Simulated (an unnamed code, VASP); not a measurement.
# Ge (Germanium): VASP beside the unnamed code

Wanted: the spread between two codes on one cell, functional and k mesh. The structure shown is the end of the unnamed-code relaxation below.

Main program and level: unnamed code; plane waves, with VASP 6.6.1 beside it; r2SCAN.

## 1. Starting point

The structure is cubic, space group Fd-3m (No. 227). Conventional cell: a = 5.478 Å, b = 5.478 Å, c = 5.478 Å, α = 90.00°, β = 90.00°, γ = 90.00°. Ge has 4 Ge at 2.37 Å nearest.

Coordinates:

```cif
data_structure
_symmetry_space_group_name_H-M 'P 1'
_symmetry_Int_Tables_number 1
_cell_length_a 3.8735
_cell_length_b 3.8735
_cell_length_c 3.8735
_cell_angle_alpha 60.002
_cell_angle_beta 60.002
_cell_angle_gamma 60.002
_cell_volume 41.10
loop_
_atom_site_label
_atom_site_type_symbol
_atom_site_fract_x
_atom_site_fract_y
_atom_site_fract_z
_atom_site_occupancy
Ge1 Ge 0.50000 0.50000 0.49996 1
Ge2 Ge 0.75000 0.75000 0.74996 1
```

## 2. The unnamed code: relaxation, r2SCAN

The unnamed code runs on its PAW soft_1 files.

This run makes the geometry at which the two programs are then compared.

The input, input.yaml:

```yaml
crystal:
  lattice:
    - [-6.32074e-05, 2.738985262, 2.738985262]
    - [2.738985262, -6.32074e-05, 2.738985262]
    - [2.738985262, 2.738985262, -6.32074e-05]
  atoms:
    - { symbol: Ge, position: [0.4999892717, 0.4999892717, 0.4999892717] }
    - { symbol: Ge, position: [0.7500107283, 0.7500107283, 0.7500107283] }
kpoints:
  mp_grid: { grid: [12, 12, 12], shift: [0.5, 0.5, 0.5] }
hamiltonian:
  xc: r2scan
  pseudopotentials: { kind: paw, paw: { folder: soft_1 } }
scf:
  occupations: { method: gaussian, width: 0.02 }
output:
  forces: true
  stress: true
  eigenvalues: true
relax:
  adjacent_minimum: "off"
  f_tol: 0.001
  max_steps: 60
  cell: { stress_tol: 0.01, fix: [volume] }
```

The run is started by

```sh
$ dft run input.yaml --threads 4 --pin off --max-ram 10240MiB --backend cpu --events-out ev --progress --plain --runs-dir out
```

Numbers of over 12 decimals in the logs are rounded to 6 here.

Log:

```text
Engine: dft, x86_64-unknown-linux-gnu
Pseudopotentials: kind: paw
Pseudopotential: Ge, paw, valence charge 14, recommended cutoff 500 eV (meta_gga), soft_1/Ge.paw
Functional definition: r2SCAN
  parameter k0 = 0.174
  parameter k1 = 0.065
  parameter a1 = 4.9479
  exchange = r2scan_x(k0 = k0, k1 = k1, a1 = a1)
  correlation = r2scan_c
Crystal: 2 atoms, lattice volume = 41.097 Å³
Basis set: ecut = 500 eV, 1037 PW (Γ), exchange–correlation on 120×120×120 points (64 copies of the dense FFT grid, shifted against one another)
Bands: 18, of which v1, the nominal top of the filled ones, is band 14 counted from 1 (13 counted from 0)
Symmetry: 12 space group operations
Space group: R-3m (ITA 166), of the structure as read, at distance tolerance 3.5e-5 Å
k-points: 182 of 1728
Non-local potential: Ge, projectors of the file, l = 0: 2, l = 1: 2, l = 2: 3, l = 3: 1
PAW form: soft (Blöchl's): semilocal exchange-correlation on the pseudo side does not see the compensation charge
PAW frozen core: Ge, regenerated for the run's functional (the file was generated under x = pbe(κ = 0.804, μ = 0.219515), c = pbe(β = 0.066725))
PAW one-centre angular grid: Ge, 590 points (default); XC on 160 Gauss nodes
Initial density: superposition of atomic densities (chi_scale 0.1, normalization cell)
Initial wavefunctions: pseudopotential atomic-orbital guess
Functional: x = r2scan, c = r2scan; τ floored in thin density (d = 2e-4 eV/Å³)
iter 1 solved again at ethr=1.94e-3 eV; its pass at ethr=3.10e-3 eV (dr2=5.43e-1 eV) is discarded
SCF iter   1: F=—  HF=-8605.614589 eV  |F-HF|=—  |Δ(HF+E_count)|=         —  Δρ=4.18e-2  dr2=5.47e-1  dr2_τ=7.16e-3  ethr=1.94e-3  ⟨swp⟩=1.0  Hψ=20424  notcnv=0
preconditioner: auto → none  [insulator: Δε(μ)=0.780 eV  Ē_g=24.828 eV  σ=0.020 eV  W_gap=1.00  n_scr=14 (ndim 8)  ℏωp=30.6 eV  f_vac=0.000  D(μ)=0.00/eV (n_scr^D=0)  ε∞_Penn≈2.5]
SCF iter   2: F=—  HF=-8605.673277 eV  |F-HF|=—  |Δ(HF+E_count)|=   5.87e-2  Δρ=2.10e-2  dr2=1.13e-1  dr2_τ=7.31e-4  ethr=1.94e-3  ⟨swp⟩=2.3  Hψ=4061  notcnv=0
SCF iter   3: F=—  HF=-8605.708942 eV  |F-HF|=—  |Δ(HF+E_count)|=   3.57e-2  Δρ=3.56e-3  dr2=2.09e-3  dr2_τ=4.48e-5  ethr=4.05e-4  ⟨swp⟩=3.3  Hψ=6596  notcnv=0
SCF iter   4: F=—  HF=-8605.706937 eV  |F-HF|=—  |Δ(HF+E_count)|=   2.01e-3  Δρ=7.91e-4  dr2=8.85e-5  dr2_τ=1.15e-6  ethr=7.47e-6  ⟨swp⟩=2.3  Hψ=6600  notcnv=0
SCF iter   5: F=—  HF=-8605.706976 eV  |F-HF|=—  |Δ(HF+E_count)|=   3.97e-5  Δρ=1.48e-4  dr2=3.27e-6  dr2_τ=6.15e-8  ethr=3.16e-7  ⟨swp⟩=2.0  Hψ=5824  notcnv=0
SCF iter   6: F=-8605.706977 eV  HF=-8605.706977 eV  |F-HF|=8.88e-9  |Δ(HF+E_count)|=   1.13e-6  Δρ=5.59e-6  dr2=4.41e-9  dr2_τ=1.39e-10  ethr=3.57e-10  ⟨swp⟩=3.7  Hψ=14930  notcnv=0
SCF 1 converged in 6 iterations: F = -8605.706977 eV  dr2 = 4.41e-9
  greatest PAW one-centre occupation: 0.998 electrons in one spin orbital (limit 2), on the Ge atom at site 1 (counted from 0), in its partial waves of l = 2
relax step   1: F+E_penalty+E_count = -8605.70697744 eV  Δ(F+E_penalty+E_count) = +0.000e0 eV  max|allowed force component| = 5.628e-4 eV/Å  Δτ_max = 0.0000 Å  P = +9.648 GPa  Ω = 41.097 Å³  fix = [volume]  reactions: volume +9.648 GPa  (6 SCF iters, dr2 threshold 1.00e-7 eV, accepted)
Initial density: handed on by an earlier stage of this run
Initial wavefunctions: pseudopotential atomic-orbital guess (no wavefunctions were taken with the density)
iter 1 solved again at ethr=1.90e-7 eV; its pass at ethr=3.10e-3 eV (dr2=5.33e-5 eV) is discarded
SCF iter   1: F=—  HF=-8605.706978 eV  |F-HF|=—  |Δ(HF+E_count)|=         —  Δρ=5.54e-6  dr2=4.49e-9  dr2_τ=1.32e-10  ethr=1.90e-7  ⟨swp⟩=3.0  Hψ=24128  notcnv=0
eigensolver tolerance schedule: the retry pair's looser diagonalisation over-reported the residual by 11867.02 of it (diagonalisation noise at 2.69 of the residual, at the tolerance the schedule requests for it); recorded, not acted on — ethr = c·dr2/N_el stays at c = 1.0e-1
preconditioner: auto → none  [insulator: Δε(μ)=0.788 eV  Ē_g=24.753 eV  σ=0.020 eV  W_gap=1.00  n_scr=14 (ndim 8)  ℏωp=30.6 eV  f_vac=0.051  D(μ)=0.00/eV (n_scr^D=0)  ε∞_Penn≈2.5]
SCF iter   2: F=—  HF=-8605.706977 eV  |F-HF|=—  |Δ(HF+E_count)|=   4.21e-7  Δρ=3.24e-6  dr2=1.37e-9  dr2_τ=5.35e-11  ethr=1.60e-11  ⟨swp⟩=2.3  Hψ=5926  notcnv=0
SCF iter   3: F=—  HF=-8605.706977 eV  |F-HF|=—  |Δ(HF+E_count)|=   2.86e-9  Δρ=9.20e-7  dr2=1.77e-10  dr2_τ=4.80e-12  ethr=4.89e-12  ⟨swp⟩=2.0  Hψ=5824  notcnv=0
SCF iter   4: F=—  HF=-8605.706977 eV  |F-HF|=—  |Δ(HF+E_count)|=  2.11e-10  Δρ=1.53e-7  dr2=7.68e-12  dr2_τ=2.01e-13  ethr=6.34e-13 (applied; sched 1.00e-12)  ⟨swp⟩=2.0  Hψ=5824  notcnv=0
SCF iter   5: F=-8605.706977 eV  HF=-8605.706977 eV  |F-HF|=5.46e-12  |Δ(HF+E_count)|=    0.00e0  Δρ=2.08e-8  dr2=1.33e-13  dr2_τ=3.08e-15  ethr=1.00e-12  ⟨swp⟩=3.2  Hψ=13679  notcnv=0
SCF 2 converged in 5 iterations: F = -8605.706977 eV  dr2 = 1.33e-13
relax step   2: F+E_penalty+E_count = -8605.70697744 eV  Δ(F+E_penalty+E_count) = -1.326e-9 eV  max|allowed force component| = 5.628e-4 eV/Å  Δτ_max = 0.0000 Å  P = +9.648 GPa  Ω = 41.097 Å³  fix = [volume]  reactions: volume +9.648 GPa  stress off target by 4.75e-3 GPa on what of the cell is left free  SCF on the basis re-selected at this cell (its energy is not comparable with the rows above)  (5 SCF iters)
basis re-selected at this cell: Δ(F+E_penalty+E_count) = -1.326e-9 eV, ΔP = +0.000 GPa vs the last step (what re-selecting the basis moved, of the pressure what is left beyond the Pulay correction that the steps carried, after the strain that the cell walked since its last selection, with what the two solves' SCF thresholds leave and, on support functions, any second-order correction that the steps lacked; it is no m [...]
SCF converged after 5 iterations
Free energy (F): -8605.706977 eV
Harris-Foulkes:  -8605.706977 eV  (|F-HF|=5.46e-12)
Internal energy: -8605.706977 eV  (E = F + TS)
E sigma→0 (E₀):  -8605.706977 eV
Fermi energy:    10.045289 eV
--- Per-component energies (eV) ---
  E_band       = -286.369967
  E_kinetic    = 188.158923
  E_local      = -4361.399922  (includes V_loc(G=0)·N_el)
  E_nonlocal   = 437.790921
  E_hartree    = 2093.850418
  E_xc         = -133.374858
  E_vxc        = -138.874304  (∫ρ·V_xc dr)
  E_paw        = -4053.235832  (= ΣΔE_a)
  E_vpaw       = -606.942806  (= ΣTr[D̂ρ^β])
  E_aug_tail   = -0.000008  (compensation charges beyond the density's cutoff)
  E_vtau       = 7.196422  (kinetic-family band-sum trace: ∫τ·v_τ [+ j·A + Jᵃ·Aᵃ] dr)
  E_ewald      = -2775.325097
  E_core_change = -2.171521  (= ΣΔE_core)
  E_smearing   = -0.000000  (= −TS)
  E_closure    = -0.000000  (closes the sum)
  Σ components = -8605.706977   (vs F -8605.706977, Δ=0.00e0)
--- Forces (eV/Å), atoms counted from 1 ---
  atom   1  Ge     0.00056284     0.00056284     0.00056284
  atom   2  Ge    -0.00056284    -0.00056284    -0.00056284
  max |Σ_I F_I| component: 4.66e-18 eV/Å
--- Stress (GPa, compression-positive) ---
        9.647665      -0.002375      -0.002375
       -0.002375       9.647665      -0.002375
       -0.002375      -0.002375       9.647665
  P = ⅓ Tr σ = 9.6477 GPa (96.477 kbar)
--- Band table (eV; the first three rows and the last of 182) ---
  k-point 0: bands = [... 10 lower, -4.3734, 9.2349, 9.6513, 9.6513, 11.4071, 12.5328, 12.5328, 12.5960]
  k-point 1: bands = [... 10 lower, -4.2437, 7.9711, 9.0899, 9.5642, 11.7735, 12.6688, 12.8573, 13.5882]
  k-point 2: bands = [... 10 lower, -3.9233, 6.1581, 8.5938, 9.1849, 11.5342, 13.1545, 13.5210, 15.1024]
  k-point 181: bands = [... 10 lower, -1.8679, 1.3737, 7.2556, 7.9241, 11.2307, 13.6301, 14.0530, 17.8951]
--- Relaxed structure (1 steps of the walk, 1 accepted, 1 SCFs on fresh bases) ---
  F+E_penalty+E_count = -8605.70697744 eV   max|allowed force component| = 5.628e-4 eV/Å   (the final SCF, on the basis selected at the relaxed cell)
  cell:  # Å, volume = 41.0974 Å³
    - [-6.32074e-5, 2.738985262, 2.738985262]
    - [2.738985262, -6.32074e-5, 2.738985262]
    - [2.738985262, 2.738985262, -6.32074e-5]
  atoms:
    - { symbol: Ge, position: [0.499989, 0.499989, 0.499989] }
    - { symbol: Ge, position: [0.750011, 0.750011, 0.750011] }
```

Run time: 4.9 s. Hardware: 4 threads of Intel Xeon 6975P-C (Granite Rapids), shared host; peak memory 0.59 GiB.

(Continued in part 2 of 5.)

[Lines on the potential files, build, host, timing and source positions are cut from VASP's logs without a mark.]

[Logs are printed without paths, hosts, clocks, repeated set-up lines and the standing remarks that a program may print on its own settings, such as how far it seeks lower states.]

[Hosts, paths, dates, database ids (printed as entryN), source tags and the programs' standing remarks are cut or masked in the printed files.]

[VASP runs that did not converge can be left out without a line of their own.]
